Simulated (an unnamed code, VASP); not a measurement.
# B28P27 (start site: B_i (4-fold void)) in two plane-wave programs

Wanted: the spread between two codes on one cell, functional and k mesh. Of the first pair: The structure shown is the start of the unnamed-code relaxation below; VASP solves that cell, so the two are compared at the walk's first step.

Calculated with the unnamed code; plane waves, with VASP 6.6.1 beside it; r2SCAN.

## (1) The structure

The cell holds 55 atoms: 28 B and 27 P. Cell: a = 9.623 Å, b = 9.623 Å, c = 9.623 Å, α = 60.0°, β = 60.0°, γ = 60.0°. It derives from BP (BP (F-43m)). Nearest the centre at fractional (0.750, 0.083, 0.750): B28 at 0.05 Å, B19 at 1.95 Å, B21 at 1.97 Å, B3 at 1.98 Å, B24 at 2.01 Å, P55 at 2.24 Å, P54 at 2.24 Å, P39 at 2.26 Å. The cell carries charge +3.

Coordinates:

```cif
data_structure
_symmetry_space_group_name_H-M 'P 1'
_symmetry_Int_Tables_number 1
_cell_length_a 9.6231
_cell_length_b 9.6231
_cell_length_c 9.6231
_cell_angle_alpha 60.000
_cell_angle_beta 60.000
_cell_angle_gamma 60.000
_cell_volume 630.13
loop_
_atom_site_label
_atom_site_type_symbol
_atom_site_fract_x
_atom_site_fract_y
_atom_site_fract_z
_atom_site_occupancy
B1 B 0.00251 0.00388 0.99929 1
B2 B 0.99780 0.00562 0.33404 1
B3 B 0.00139 0.00313 0.66841 1
B4 B 0.00111 0.33174 0.00524 1
B5 B 0.99595 0.33297 0.33182 1
B6 B 0.99994 0.33125 0.67260 1
B7 B 0.00390 0.66176 0.00317 1
B8 B 0.00530 0.66820 0.33024 1
B9 B 0.99620 0.66339 0.67159 1
B10 B 0.33499 0.00062 0.99395 1
B11 B 0.33670 0.00335 0.33207 1
B12 B 0.33522 0.99372 0.66803 1
B13 B 0.33781 0.33012 0.99599 1
B14 B 0.33884 0.33431 0.33101 1
B15 B 0.32926 0.33409 0.67229 1
B16 B 0.33344 0.66516 0.99567 1
B17 B 0.33891 0.66271 0.33425 1
B18 B 0.32820 0.66529 0.66841 1
B19 B 0.67295 0.99699 0.99809 1
B20 B 0.66771 0.00407 0.32737 1
B21 B 0.66344 0.99690 0.67247 1
B22 B 0.67048 0.32862 0.00335 1
B23 B 0.66867 0.32728 0.33375 1
B24 B 0.66722 0.33912 0.66372 1
B25 B 0.67056 0.66980 0.99501 1
B26 B 0.66836 0.67123 0.32788 1
B27 B 0.66544 0.66789 0.67172 1
B28 B 0.75099 0.08617 0.75242 1
P29 P 0.24916 0.25565 0.24538 1
P30 P 0.24535 0.25560 0.58234 1
P31 P 0.25088 0.25533 0.91191 1
P32 P 0.24953 0.58643 0.24418 1
P33 P 0.24637 0.58388 0.58910 1
P34 P 0.25088 0.57794 0.91628 1
P35 P 0.24782 0.91535 0.25630 1
P36 P 0.25130 0.91888 0.58611 1
P37 P 0.24559 0.92246 0.91613 1
P38 P 0.57933 0.25301 0.24673 1
P39 P 0.58369 0.25446 0.58426 1
P40 P 0.58649 0.24540 0.92069 1
P41 P 0.58440 0.58674 0.24381 1
P42 P 0.58222 0.57930 0.58250 1
P43 P 0.58864 0.57829 0.91690 1
P44 P 0.57891 0.91388 0.25302 1
P45 P 0.58030 0.92027 0.57907 1
P46 P 0.58787 0.91194 0.91442 1
P47 P 0.91581 0.24467 0.25142 1
P48 P 0.91929 0.24639 0.57973 1
P49 P 0.91985 0.25342 0.91109 1
P50 P 0.91218 0.58393 0.25555 1
P51 P 0.91668 0.57867 0.58893 1
P52 P 0.91077 0.58525 0.91671 1
P53 P 0.91063 0.91720 0.25378 1
P54 P 0.91517 0.92288 0.58197 1
P55 P 0.91267 0.92267 0.91574 1
```

## (2) the unnamed code: relaxation, r2SCAN

The unnamed code runs on its PAW soft_1 files.

The two programs are compared at the cell with which this relaxation starts, whose forces are those of its first step.

File input.yaml:

```yaml
crystal:
  lattice:
    - [0.0, 2.26818541, 2.26818541]
    - [2.26818541, 0.0, 2.26818541]
    - [2.26818541, 2.26818541, 0.0]
  atoms:
    - { symbol: B, position: [0.0, 0.0, 0.0] }
    - { symbol: P, position: [0.75, 0.75, 0.75] }
  supercell: [3, 3, 3]
  defects: [{ interstitial: { symbol: B, position: [0.75, 0.083333, 0.75] } }]
total_charge: 3
basis:
  ecutwfc: 500
  xc_grid: 2
hamiltonian:
  xc: r2scan
  pseudopotentials: { kind: paw, paw: { folder: soft_1 } }
kpoints:
  mp_grid: { grid: [2, 2, 2], shift: [0.5, 0.5, 0.5] }
scf:
  occupations: { method: fixed }
  max_iter: 100
output:
  forces: true
  charged_corrections: { epsilon: 9.31, static_epsilon: 9.42 }
relax:
  f_tol: 0.02
  max_steps: 80
  random_displacement: { amplitude: 0.05, seed: 4975 }
checkpoint:
  write: "../qp3.relax.run"
  compress: false
  write_wavefunctions: true
  write_every: 100000
```

Run with:

```
$ dft run input.yaml --threads 4 --pin off --max-ram 7536MiB --backend cpu --events-out ev --progress --plain --runs-dir out
```

Numbers of over 12 decimals in the logs are rounded to 6 here.

Log:

```text
Engine: dft, x86_64-unknown-linux-gnu
Pseudopotentials: kind: paw
Pseudopotential: B, paw, valence charge 3, recommended cutoff 500 eV (meta_gga), soft_1/B.paw
Pseudopotential: P, paw, valence charge 5, recommended cutoff 500 eV (meta_gga), soft_1/P.paw
Functional definition: r2SCAN
  parameter k0 = 0.174
  parameter k1 = 0.065
  parameter a1 = 4.9479
  exchange = r2scan_x(k0 = k0, k1 = k1, a1 = a1)
  correlation = r2scan_c
Crystal: 55 atoms, lattice volume = 630.129 Å³
Basis set: ecut = 500 eV, 16049 PW (Γ), exchange–correlation on 144×144×144 points (8 copies of the dense FFT grid, shifted against one another)
Bands: 163, of which v1, the nominal top of the filled ones, is band 108 counted from 1 (107 counted from 0)
Symmetry: 1 space group operations
k-points: 4 of 8 (time reversal used)
Non-local potential: B, projectors of the file, l = 0: 2, l = 1: 2, l = 2: 1
Non-local potential: P, projectors of the file, l = 0: 2, l = 1: 2, l = 2: 1
PAW form: soft (Blöchl's): semilocal exchange-correlation on the pseudo side does not see the compensation charge
PAW frozen core: B, regenerated for the run's functional (the file was generated under x = pbe(κ = 0.804, μ = 0.219515), c = pbe(β = 0.066725))
PAW frozen core: P, regenerated for the run's functional (the file was generated under x = pbe(κ = 0.804, μ = 0.219515), c = pbe(β = 0.066725))
PAW one-centre angular grid: B, 302 points (default); XC on 223 of its mesh's 2233 points in the sphere
PAW one-centre angular grid: P, 302 points (default); XC on 160 Gauss nodes
Initial density: superposition of atomic densities (chi_scale 0.1, normalization cell, long waves kept (reshape's long-wave potential 0.02 eV rms))
Initial wavefunctions: pseudopotential atomic-orbital guess
Functional: x = r2scan, c = r2scan; τ floored in thin density (d = 2e-4 eV/Å³)
SCF iter   1: F=—  HF=-24939.305881 eV  |F-HF|=—  |Δ(HF+E_count)|=         —  Δρ=8.71e-2  dr2=5.35e1  dr2_τ=5.63e0  ethr=3.10e-3  ⟨swp⟩=5.2  Hψ=2312  notcnv=0  defer=206
preconditioner: auto → Resta (q_TF=auto, 2.282 Å⁻¹)  ε∞=4.5  [insulator: Δε(μ)=0.462 eV  Ē_g=11.636 eV  n_scr=136 (ndim 8)  ℏωp=21.7 eV  f_vac=0.000  ε∞_Penn≈4.5]
SCF iter   2: F=—  HF=-24928.982575 eV  |F-HF|=—  |Δ(HF+E_count)|=    1.03e1  Δρ=4.26e-2  dr2=1.12e1  dr2_τ=2.57e-1  ethr=3.10e-3  ⟨swp⟩=3.0  Hψ=1150  notcnv=0  defer=210
SCF iter   3: F=—  HF=-24927.946396 eV  |F-HF|=—  |Δ(HF+E_count)|=    1.04e0  Δρ=1.02e-2  dr2=8.61e-1  dr2_τ=2.74e-2  ethr=3.10e-3  ⟨swp⟩=3.0  Hψ=797  notcnv=0  defer=210
SCF iter   4: F=—  HF=-24927.943377 eV  |F-HF|=—  |Δ(HF+E_count)|=   3.02e-3  Δρ=2.28e-3  dr2=6.69e-2  dr2_τ=3.48e-3  ethr=3.98e-4  ⟨swp⟩=5.0  Hψ=954  notcnv=0  defer=212
SCF iter   5: F=—  HF=-24927.944655 eV  |F-HF|=—  |Δ(HF+E_count)|=   1.28e-3  Δρ=8.61e-4  dr2=2.97e-3  dr2_τ=2.08e-4  ethr=3.10e-5  ⟨swp⟩=4.0  Hψ=822  notcnv=0  defer=212
SCF iter   6: F=—  HF=-24927.945991 eV  |F-HF|=—  |Δ(HF+E_count)|=   1.34e-3  Δρ=1.09e-4  dr2=9.62e-5  dr2_τ=6.08e-6  ethr=1.37e-6  ⟨swp⟩=2.0  Hψ=1032  notcnv=0  defer=212
SCF iter   7: F=-24927.945990 eV  HF=-24927.945994 eV  |F-HF|=4.29e-6  |Δ(HF+E_count)|=   3.17e-6  Δρ=2.45e-5  dr2=6.91e-6  dr2_τ=2.97e-7  ethr=4.63e-9  ⟨swp⟩=6.0  Hψ=2214  notcnv=0
SCF 1 converged in 7 iterations: F = -24927.945990 eV  dr2 = 6.91e-6
  greatest PAW one-centre occupation: 0.767 electrons in one spin orbital (limit 2), on the P atom at site 39 (counted from 0), in its partial waves of l = 0
relax step   1: F+E_penalty+E_count = -24927.94598971 eV  Δ(F+E_penalty+E_count) = +0.000e0 eV  max|allowed force component| = 3.390e0 eV/Å  Δτ_max = 0.0000 Å  (7 SCF iters, dr2 threshold 1.00e-5 eV, accepted)
Initial density: handed on by an earlier stage of this run
Initial wavefunctions: those handed on with the density
iter 1 solved again at ethr=1.32e-4 eV; its pass at ethr=3.10e-3 eV (dr2=2.84e-1 eV) is discarded
SCF iter   1: F=—  HF=-24929.528130 eV  |F-HF|=—  |Δ(HF+E_count)|=         —  Δρ=7.16e-3  dr2=2.99e-1  dr2_τ=1.31e-1  ethr=1.32e-4  ⟨swp⟩=2.0  Hψ=2475  notcnv=0  defer=209
preconditioner: auto → Resta (q_TF=auto, 2.282 Å⁻¹)  ε∞=4.7  [insulator: Δε(μ)=0.103 eV  Ē_g=11.350 eV  n_scr=136 (ndim 8)  ℏωp=21.7 eV  f_vac=0.000  ε∞_Penn≈4.7]
SCF iter   2: F=—  HF=-24929.597111 eV  |F-HF|=—  |Δ(HF+E_count)|=   6.90e-2  Δρ=3.89e-3  dr2=6.93e-2  dr2_τ=7.15e-4  ethr=1.32e-4  ⟨swp⟩=2.8  Hψ=783  notcnv=0  defer=212
SCF iter   3: F=—  HF=-24929.596573 eV  |F-HF|=—  |Δ(HF+E_count)|=   5.38e-4  Δρ=6.29e-4  dr2=1.86e-3  dr2_τ=1.22e-4  ethr=3.21e-5  ⟨swp⟩=3.5  Hψ=1048  notcnv=0  defer=212
SCF iter   4: F=—  HF=-24929.597043 eV  |F-HF|=—  |Δ(HF+E_count)|=   4.70e-4  Δρ=1.40e-4  dr2=1.92e-4  dr2_τ=5.29e-6  ethr=8.62e-7  ⟨swp⟩=3.0  Hψ=979  notcnv=0  defer=212
[...]
k-point 2: bands = [... 104 lower, 7.9350, 8.1154, 8.5817, 8.7833, 9.7412, 11.0302, 11.1428, 11.4810, ... 51 higher]
  k-point 3: bands = [... 104 lower, 7.9292, 8.1494, 8.5923, 8.8271, 9.7393, 11.0306, 11.1460, 11.4833, ... 51 higher]
--- Relaxed structure (8 steps of the walk, 7 accepted, 0 SCFs on fresh bases) ---
  F+E_penalty+E_count = -24929.96776028 eV   max|allowed force component| = 1.711e-2 eV/Å
  atoms:
    - { symbol: B, position: [0.00127006, 0.00177273, 0.000787718] }
    - { symbol: P, position: [0.250045, 0.250739, 0.250574] }
    - { symbol: B, position: [0.00112723, 0.00202877, 0.329764] }
    - { symbol: P, position: [0.250192, 0.250704, 0.582624] }
    - { symbol: B, position: [-0.00445658, 0.00111967, 0.668764] }
    - { symbol: P, position: [0.248593, 0.250789, 0.917359] }
    - { symbol: B, position: [0.000461693, 0.333069, -6.103845636659666e-5] }
    - { symbol: P, position: [0.249705, 0.583977, 0.250243] }
    - { symbol: B, position: [0.00106013, 0.334018, 0.329653] }
    - { symbol: P, position: [0.250264, 0.584141, 0.582608] }
    - { symbol: B, position: [0.00120367, 0.334031, 0.668589] }
    - { symbol: P, position: [0.250325, 0.584087, 0.916992] }
    - { symbol: B, position: [0.00154487, 0.662227, 0.0011557] }
    - { symbol: P, position: [0.250037, 0.916352, 0.250611] }
    - { symbol: B, position: [0.00110199, 0.666323, 0.332925] }
    - { symbol: P, position: [0.252697, 0.916486, 0.582039] }
    - { symbol: B, position: [0.00140767, 0.662595, 0.668650] }
    - { symbol: P, position: [0.250136, 0.916389, 0.917025] }
    - { symbol: B, position: [0.330004, 0.00186799, 0.000878191] }
    - { symbol: P, position: [0.582316, 0.250663, 0.250566] }
    - { symbol: B, position: [0.333111, 0.000815403, 0.331987] }
    - { symbol: P, position: [0.578335, 0.255639, 0.578772] }
    - { symbol: B, position: [0.332833, 0.000769148, 0.667268] }
    - { symbol: P, position: [0.578001, 0.256520, 0.920940] }
    - { symbol: B, position: [0.329815, 0.334171, 0.000810849] }
    - { symbol: P, position: [0.582309, 0.583979, 0.250668] }
    - { symbol: B, position: [0.333578, 0.333885, 0.332861] }
    - { symbol: P, position: [0.581539, 0.588329, 0.581539] }
    - { symbol: B, position: [0.330116, 0.334121, 0.668630] }
    - { symbol: P, position: [0.582259, 0.584163, 0.916903] }
    - { symbol: B, position: [0.333590, 0.666274, 0.000451644] }
    - { symbol: P, position: [0.582211, 0.916568, 0.252297] }
    - { symbol: B, position: [0.333534, 0.666333, 0.332942] }
    - { symbol: P, position: [0.582172, 0.916673, 0.582388] }
    - { symbol: B, position: [0.332344, 0.666243, 0.667237] }
    - { symbol: P, position: [0.578413, 0.911455, 0.921728] }
    - { symbol: B, position: [0.669536, 0.0017783, -0.00647613] }
    - { symbol: P, position: [0.917047, 0.250810, 0.248843] }
    - { symbol: B, position: [0.667878, 0.000794439, 0.332033] }
    - { symbol: P, position: [0.920753, 0.256005, 0.578635] }
    - { symbol: B, position: [0.668305, 0.000813614, 0.668286] }
    - { symbol: P, position: [0.916993, 0.250802, 0.917298] }
    - { symbol: B, position: [0.669159, 0.334021, 0.000743357] }
    - { symbol: P, position: [0.916674, 0.583964, 0.250734] }
    - { symbol: B, position: [0.669201, 0.333989, 0.329786] }
    - { symbol: P, position: [0.916475, 0.584282, 0.582609] }
    - { symbol: B, position: [0.667709, 0.330960, 0.667616] }
    - { symbol: P, position: [0.917113, 0.582104, 0.917450] }
    - { symbol: B, position: [0.669084, 0.662478, 0.00107295] }
    - { symbol: P, position: [0.916558, 0.916427, 0.250630] }
    - { symbol: B, position: [0.667884, 0.666451, 0.331503] }
    - { symbol: P, position: [0.921403, 0.911652, 0.579047] }
    - { symbol: B, position: [0.667826, 0.666189, 0.667241] }
    - { symbol: P, position: [0.922331, 0.911089, 0.921897] }
    - { symbol: B, position: [0.749944, 0.085340, 0.749798] }
```

Run time: 2.7 min. Hardware: 4 threads of Intel Xeon Platinum 8375C at 2.90GHz (Ice Lake), shared host; peak memory 3 GiB.

Reading the cycles: dr2 is the Hartree energy of the density residual (eV), the measure of convergence; HF is the Harris–Foulkes estimate of the energy, which meets the free energy F at convergence.

## (3) VASP: single point, r2SCAN, start cell, pair 1

The same cell, functional and mesh now go to VASP, with its own data sets.

Lines of VASP's logs that name or quote its potential files are left out.

File INCAR:

```
SYSTEM = B28P27
PREC = Accurate
ENCUT = 460
EDIFF = 1E-06
NELM = 120
ISMEAR = 0
SIGMA = 0.01
LREAL = Auto
ALGO = Normal
METAGGA = R2SCAN
LASPH = .TRUE.
NELECT = 216
NBANDS = 152
LORBIT = 11
LWAVE = .FALSE.
LCHARG = .FALSE.
ISIF = 2
ISYM = 0
GGA_COMPAT = .FALSE.
LMIXTAU = .TRUE.
KPAR = 4
```

File POSCAR:

```
B28P27
1.0
    0.0000000000      6.8045562257      6.8045562257
    6.8045562257      0.0000000000      6.8045562257
    6.8045562257      6.8045562257      0.0000000000
B P
28 27
Direct
    0.0025061884      0.0038757120      0.9992917246
    0.9978028692      0.0056199844      0.3340430183
    0.0013895836      0.0031288594      0.6684114804
    0.0011133717      0.3317411048      0.0052445742
    0.9959494052      0.3329650641      0.3318220065
    0.9999391584      0.3312498163      0.6726044797
    0.0039001074      0.6617649044      0.0031704492
    0.0052996843      0.6682002248      0.3302399048
    0.9962041610      0.6633906533      0.6715895715
    0.3349853281      0.0006224506      0.9939489809
    0.3367029273      0.0033526066      0.3320704430
    0.3352208321      0.9937218536      0.6680323961
    0.3378074078      0.3301215282      0.9959877619
    0.3388407596      0.3343085022      0.3310136510
    0.3292641615      0.3340853429      0.6722855023
    0.3334416566      0.6651564555      0.9956651839
    0.3389070387      0.6627141948      0.3342535390
    0.3281997276      0.6652915120      0.6684100108
    0.6729456482      0.9969865044      0.9980878253
    0.6677120960      0.0040742554      0.3273679320
    0.6634378276      0.9968989895      0.6724695701
    0.6704751711      0.3286161398      0.0033546640
    0.6686665301      0.3272830624      0.3337484363
    0.6672208076      0.3391200577      0.6637165379
    0.6705591590      0.6697955530      0.9950059197
    0.6683566641      0.6712253303      0.3278817054
    0.6654443508      0.6678862440      0.6717183823
    0.7509917371      0.0861732170      0.7524203387
    0.2491645221      0.2556519400      0.2453835261
    0.2453492843      0.2556013856      0.5823396660
    0.2508805047      0.2553345791      0.9119087703
    0.2495250893      0.5864277357      0.2441757324
    0.2463673522      0.5838810597      0.5891030020
    0.2508774185      0.5779443023      0.9162762851
    0.2478188061      0.9153484509      0.2562979777
    0.2513037505      0.9188792469      0.5861147102
    0.2455887562      0.9224577315      0.9161280021
    0.5793253622      0.2530091519      0.2467327691
    0.5836933913      0.2544632512      0.5842616870
    0.5864896060      0.2454015287      0.9206927377
    0.5843998298      0.5867423778      0.2438114177
    0.5822185707      0.5792968519      0.5825038208
    0.5886444122      0.5782854707      0.9169022627
    0.5789082887      0.9138831092      0.2530198800
    0.5802995624      0.9202739741      0.5790708269
    0.5878656693      0.9119351497      0.9144162813
    0.9158088042      0.2446658452      0.2514176448
    0.9192940425      0.2463887349      0.5797286214
    0.9198491852      0.2534240945      0.9110922585
    0.9121831453      0.5839257357      0.2555489943
    0.9166824835      0.5786713151      0.5889325280
    0.9107673292      0.5852535225      0.9167084955
    0.9106287456      0.9172005187      0.2537778281
    0.9151725393      0.9228811978      0.5819730000
    0.9126748746      0.9226687666      0.9157409085
```

File KPOINTS:

```
Points of the shifted mesh
8
Reciprocal
 0.2500000000  0.2500000000  0.2500000000 1
 0.2500000000  0.2500000000  0.7500000000 1
 0.2500000000  0.7500000000  0.2500000000 1
 0.2500000000  0.7500000000  0.7500000000 1
 0.7500000000  0.2500000000  0.2500000000 1
 0.7500000000  0.2500000000  0.7500000000 1
 0.7500000000  0.7500000000  0.2500000000 1
 0.7500000000  0.7500000000  0.7500000000 1
```

PAW data sets: B and P (PBE family, release 64).

Run with:

```
$ mpirun -np 8 vasp_std
```

Log:

```text
[banner, memory and clock lines left out]
running    8 mpi-ranks, on    1 nodes
[...]
|                                                                             |
|           W    W    AA    RRRRR   N    N  II  N    N   GGGG   !!!           |
|           W    W   A  A   R    R  NN   N  II  NN   N  G    G  !!!           |
|           W    W  A    A  R    R  N N  N  II  N N  N  G       !!!           |
|           W WW W  AAAAAA  RRRRR   N  N N  II  N  N N  G  GGG   !            |
|           WW  WW  A    A  R   R   N   NN  II  N   NN  G    G                |
|           W    W  A    A  R    R  N    N  II  N    N   GGGG   !!!           |
|                                                                             |
|     For optimal performance we recommend to set                             |
|       NCORE = 2 up to number-of-cores-per-socket                            |
|     NCORE specifies how many cores store one orbital (NPAR=cpu/NCORE).      |
|     This setting can greatly improve the performance of VASP for DFT.       |
[...]
DAV:   5    -0.538847556274E+03   -0.28757E-01   -0.28690E-01  3016   0.109E+00BRMIX: very serious problems
 the old and the new charge density differ
 old charge density:   219.00000 new  216.00000
BRMIX: very serious problems
 the old and the new charge density differ
 old charge density:   219.00000 new  216.00000
BRMIX: very serious problems
 the old and the new charge density differ
 old charge density:   219.00000 new  216.00000
BRMIX: very serious problems
 the old and the new charge density differ
 old charge density:   219.00000 new  216.00000
    0.417E+01
DAV:   6    -0.510625272913E+03    0.28222E+02   -0.27051E+01  2872   0.113E+01    0.250E+01
DAV:   7    -0.484152742021E+03    0.26473E+02   -0.67567E+00  2952   0.607E+00    0.644E+00
DAV:   8    -0.489261125531E+03   -0.51084E+01   -0.81637E+00  2616   0.689E+00    0.295E+00
DAV:   9    -0.489868165284E+03   -0.60704E+00   -0.11129E+00  2680   0.299E+00    0.183E+00
[...]
DAV:  19    -0.489991657506E+03    0.43547E-05   -0.18209E-06  1776   0.474E-03    0.533E-03
DAV:  20    -0.489991659233E+03   -0.17266E-05   -0.11132E-06  1520   0.358E-03    0.346E-03
DAV:  21    -0.489991659664E+03   -0.43158E-06   -0.23624E-07  1408   0.149E-03
   1 F= -.48999166E+03 E0= -.48999166E+03  d E =-.424172E-22
```

OUTCAR, selected parts (step 3):

```text
  Total      -28.3798365    -30.7100941    -30.3069261     -2.9966520      0.0592213     -4.5466854
  in kB      -72.1590913    -78.0840469    -77.0589445     -7.6193420      0.1505771    -11.5604855
  external PRESSURE =     -75.7673609 kB  Pullay stress =       0.0000000 kB

 POSITION                                       TOTAL-FORCE (eV/Angst)
 -----------------------------------------------------------------------------------
      6.82611      6.81679      0.04343         0.458868     -0.576898     -0.549694
      2.31126      9.06262      6.82785        -0.979636      0.239751     -0.658945
      4.56953      4.55770      0.03075        -0.149486     -0.624685     -0.919242
      2.29304      0.04326      2.26493        -0.478834     -0.963516      0.186769
      4.52358      9.03490      9.04267        -0.285265      0.063669      0.351687
      6.83078     11.38092      9.05815        -0.789208     -1.001338      0.208947
      4.52459      0.04811      4.52956         0.031983     -1.009464     -0.559454
      6.79394      2.28320      4.58287         0.397716     -0.017932     -1.261903
      9.08395     11.34860     11.29281         0.058743     -0.006046      0.630147
      6.76762      9.04281      2.28366         1.129298      0.530148     -0.016235
      2.28241      4.55071      2.31393         0.295046     -0.815614     -0.911640
     11.30750      6.82669      9.04287         1.392308     -0.439944      0.795265
      9.02359      9.07588      4.54496         0.246397     -0.068741     -0.272374
      4.52722      4.55806      4.58048         0.496045     -1.261929     -0.901222
[...]
-----------------------------------------------------------------------------------
    total drift:                                0.008316      0.004562      0.004026

  FREE ENERGIE OF THE ION-ELECTRON SYSTEM (eV)
  ---------------------------------------------------
  free  energy   TOTEN  =      -489.9916596642 eV

  energy  without entropy=     -489.9916596642  energy(sigma->0) =     -489.99165966

[... 2 further parts left out ...]
```

The run ends at a pressure of -7.58 GPa, with forces up to 3.5 eV/Å.

[end of part 1 of 2]

[Lines on the potential files, build, host, timing and source positions are cut from VASP's logs without a mark.]

[Logs are printed without paths, hosts, clocks, repeated set-up lines and the standing remarks that a program may print on its own settings, such as how far it seeks lower states.]

[Hosts, paths, dates, database ids (printed as entryN), source tags and the programs' standing remarks are cut or masked in the printed files.]

[VASP runs that did not converge can be left out without a line of their own.]
